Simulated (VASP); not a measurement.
# ScAg3 (Fm-3m) in VASP: further runs, part 2 of 2

VASP 6.6.1. The steps go on from the part before.

### Step 3. Single point, r2SCAN

This run uses another cell than the first one, of 17.93 Å³/atom.

POSCAR reads:

```
ScAg3
1.0
    0.0000000000      3.2975954041      3.2975954041
    3.2975954041      0.0000000000      3.2975954041
    3.2975954041      3.2975954041      0.0000000000
Sc Ag
1 3
Direct
    0.0000000000      0.0000000000      0.0000000000
    0.2500000000      0.2500000000      0.2500000000
    0.7500000000      0.7500000000      0.7500000000
    0.5000000000      0.5000000000      0.5000000000
```

INCAR.step1 reads:

```
PREC = Accurate
ENCUT = 520
ISMEAR = -1
SIGMA = 0.15
LREAL = F
LASPH = T
NELM = 80
NBANDS = 30
GGA = PE
ALGO = Normal
EDIFF = 1E-4
LWAVE = T
LCHARG = F
```

INCAR.step2 reads:

```
PREC = Accurate
ENCUT = 520
EDIFF = 1E-6
ISMEAR = -1
SIGMA = 0.15
LREAL = F
LASPH = T
NELM = 80
ALGO = Normal
ISIF = 2
LWAVE = F
LCHARG = F
METAGGA = R2SCAN
LMIXTAU = T
NBANDS = 30
ISTART = 1
```

KPOINTS reads:

```
Automatic mesh
0
Gamma
  6 6 6
```

Potentials or basis: VASP PAW PBE potentials, release 64 (Sc_sv, Ag).

Started as:

```
cat potpaw_PBE.64/Sc_sv/POTCAR potpaw_PBE.64/Ag/POTCAR > POTCAR
cp INCAR.step1 INCAR
mpirun -np 1 vasp_std > vasp.out
cp INCAR.step2 INCAR
mpirun -np 1 vasp_std > vasp.out
```

It took 2.4 min on 1 thread of AMD EPYC 7R13 (Zen 3), shared host; peak memory 0.2 GiB.

Results (log left out):

```
Free energy            : -76.1765 eV
Pressure               : 2.2 GPa
Band gap on the k mesh : zero (bands 22 and 23 overlap by 1.78 eV)
```

Levels at points of the mesh, in eV from the Fermi level:
| k point | band 18 | band 19 | band 20 | band 21 | band 22 | band 23 | band 24 | band 25 | band 26 | band 27 |
| --- | --- | --- | --- | --- | --- | --- | --- | --- | --- | --- |
| (0.00, 0.00, 0.00) | -4.25 | -4.14 | -4.14 | 0.67 | 0.67 | 0.67 | 2.18 | 2.18 | 5.04 | 6.07 |
| (0.50, 0.00, 0.00) | -4.26 | -3.96 | -3.96 | -2.97 | 0.37 | 0.37 | 1.88 | 1.91 | 1.91 | 4.98 |
| (0.50, 0.50, 0.00) | -3.98 | -3.98 | -2.87 | -2.42 | -0.13 | -0.13 | -0.12 | 1.92 | 1.98 | 1.98 |

Caveat: the PAW data sets were made with another functional, which shifts forces and pressure a little.

### Step 4. Single point, r2SCAN

This run uses another cell than the first one, of 18.48 Å³/atom.

POSCAR reads:

```
ScAg3
1.0
    0.0000000000      3.3309067032      3.3309067032
    3.3309067032      0.0000000000      3.3309067032
    3.3309067032      3.3309067032      0.0000000000
Sc Ag
1 3
Direct
    0.0000000000      0.0000000000      0.0000000000
    0.2500000000      0.2500000000      0.2500000000
    0.7500000000      0.7500000000      0.7500000000
    0.5000000000      0.5000000000      0.5000000000
```

INCAR.step1 reads:

```
SYSTEM = ScAg3
PREC = Accurate
ENCUT = 520
ISMEAR = -1
SIGMA = 0.15
LREAL = .False.
LASPH = .True.
NELM = 60
NBANDS = 30
GGA = PE
ALGO = Normal
EDIFF = 1E-4
LWAVE = .True.
LCHARG = .False.
```

INCAR.step2 reads:

```
SYSTEM = ScAg3
PREC = Accurate
ENCUT = 520
EDIFF = 1E-6
ISMEAR = -1
SIGMA = 0.15
LREAL = .False.
LASPH = .True.
NELM = 60
ALGO = Normal
ISIF = 2
LWAVE = .False.
LCHARG = .False.
METAGGA = R2SCAN
LMIXTAU = .True.
NBANDS = 30
ISTART = 1
```

KPOINTS reads:

```
regular mesh
0
Gamma
  6 6 6
  0 0 0
```

Potentials or basis: VASP PAW PBE potentials, release 64 (Sc_sv, Ag).

Started as:

```
cat potpaw_PBE.64/Sc_sv/POTCAR potpaw_PBE.64/Ag/POTCAR > POTCAR
cp INCAR.step1 INCAR
mpirun -np 1 vasp_std > vasp.out
cp INCAR.step2 INCAR
mpirun -np 1 vasp_std > vasp.out
```

OUTCAR:

```text
SYSTEM = ScAg3
   PREC = Accurate
   ENCUT = 520
   EDIFF = 1E-6
   ISMEAR = -1
   LREAL = .False.
   LASPH = .True.
   NELM = 60
   ISIF = 2
   METAGGA = R2SCAN
   ISTART = 1

 ion  position               nearest neighbor table
   1  0.000  0.000  0.000-   3 2.88   3 2.88   3 2.88   2 2.88   3 2.88   2 2.88   2 2.88   2 2.88
                             4 3.33   4 3.33   4 3.33   4 3.33   4 3.33   4 3.33
   2  0.250  0.250  0.250-   1 2.88   1 2.88   1 2.88   1 2.88   4 2.88   4 2.88   4 2.88   4 2.88
[... 722 lines left out ...]
  --------------------------------------------------------------------------------------
  -------------------------------------------------------------------------------------
  Total       -0.3900616     -0.3900616     -0.3900616      0.0000000      0.0000000     -0.0000000
  in kB       -8.4552478     -8.4552478     -8.4552478      0.0000000      0.0000000     -0.0000000
  external PRESSURE =      -8.4552478 kB  Pullay stress =       0.0000000 kB

 VOLUME and BASIS-vectors are now :
 -----------------------------------------------------------------------------
  energy-cutoff  :      520.00
  volume of cell :       73.91
      direct lattice vectors                 reciprocal lattice vectors
     0.000000000  3.330906703  3.330906703    -0.150109278  0.150109278  0.150109278
     3.330906703  0.000000000  3.330906703     0.150109278 -0.150109278  0.150109278
     3.330906703  3.330906703  0.000000000     0.150109278  0.150109278 -0.150109278

 POSITION                                       TOTAL-FORCE (eV/Angst)
 -----------------------------------------------------------------------------------
      0.00000      0.00000      0.00000         0.000000      0.000000      0.000000
      1.66545      1.66545      1.66545         0.000000      0.000000      0.000000
      4.99636      4.99636      4.99636        -0.000000     -0.000000     -0.000000
      3.33091      3.33091      3.33091         0.000000      0.000000      0.000000
 -----------------------------------------------------------------------------------
    total drift:                                0.000000      0.000000      0.000000

  FREE ENERGIE OF THE ION-ELECTRON SYSTEM (eV)
  ---------------------------------------------------
  free  energy   TOTEN  =       -76.1857604917 eV

  energy  without entropy=      -76.0041917230  energy(sigma->0) =      -76.09497611
```

OUTCAR.step1:

```text
SYSTEM = ScAg3
   PREC = Accurate
   ENCUT = 520
   ISMEAR = -1
   LREAL = .False.
   LASPH = .True.
[... 748 lines left out ...]
      1.66545      1.66545      1.66545        -0.000000     -0.000000     -0.000000
      4.99636      4.99636      4.99636         0.000000      0.000000      0.000000
      3.33091      3.33091      3.33091         0.000000      0.000000     -0.000000
 -----------------------------------------------------------------------------------
    total drift:                                0.000000      0.000000      0.000000

  FREE ENERGIE OF THE ION-ELECTRON SYSTEM (eV)
  ---------------------------------------------------
  free  energy   TOTEN  =       -15.2312404464 eV

  energy  without entropy=      -15.0390069935  energy(sigma->0) =      -15.13512372
```

Run time: 2.4 min. Hardware: 1 thread of AMD EPYC 7R13 (Zen 3), shared host; peak memory 0.2 GiB.

What came out:

```yaml
Free_energy: -76.1858 eV
Pressure: -0.8 GPa
Band_gap_on_the_k_mesh: zero (bands 22 and 23 overlap by 1.72 eV)
```

Levels at points of the mesh, in eV from the Fermi level:
| k point | band 20 | band 21 | band 22 | band 23 | band 24 | band 25 |
| --- | --- | --- | --- | --- | --- | --- |
| (0.00, 0.00, 0.00) | -4.09 | 0.65 | 0.65 | 0.65 | 2.10 | 2.10 |
| (0.50, 0.00, 0.00) | -3.92 | -2.96 | 0.37 | 0.37 | 1.80 | 1.84 |
| (0.50, 0.50, 0.00) | -2.84 | -2.41 | -0.16 | -0.10 | -0.10 | 1.86 |

Caveat: the PAW data sets were made with another functional, which shifts forces and pressure a little.

### Step 5. Overview

```csv
cell,gap on the mesh (eV),pressure (GPa)
"a = 4.615 Å, angles 60.0°, 4 atoms",none,5.8
"a = 4.664 Å, angles 60.0°, 4 atoms",none,2.2
"a = 4.711 Å, angles 60.0°, 4 atoms",none,-0.8
```

Alike in all rows: task single point; level r2SCAN; potentials or basis VASP PAW PBE potentials, release 64 (Sc_sv, Ag); no spin polarisation; k mesh 6 × 6 × 6; cutoff (eV) 520; smearing fermi-dirac 0.15 eV.

Caveats: the PAW data sets were made with another functional, which shifts forces and pressure a little; the cell stands under pressure (at least some runs).

Total energies depend on the potentials used, so only differences within one code and one set of settings carry meaning.
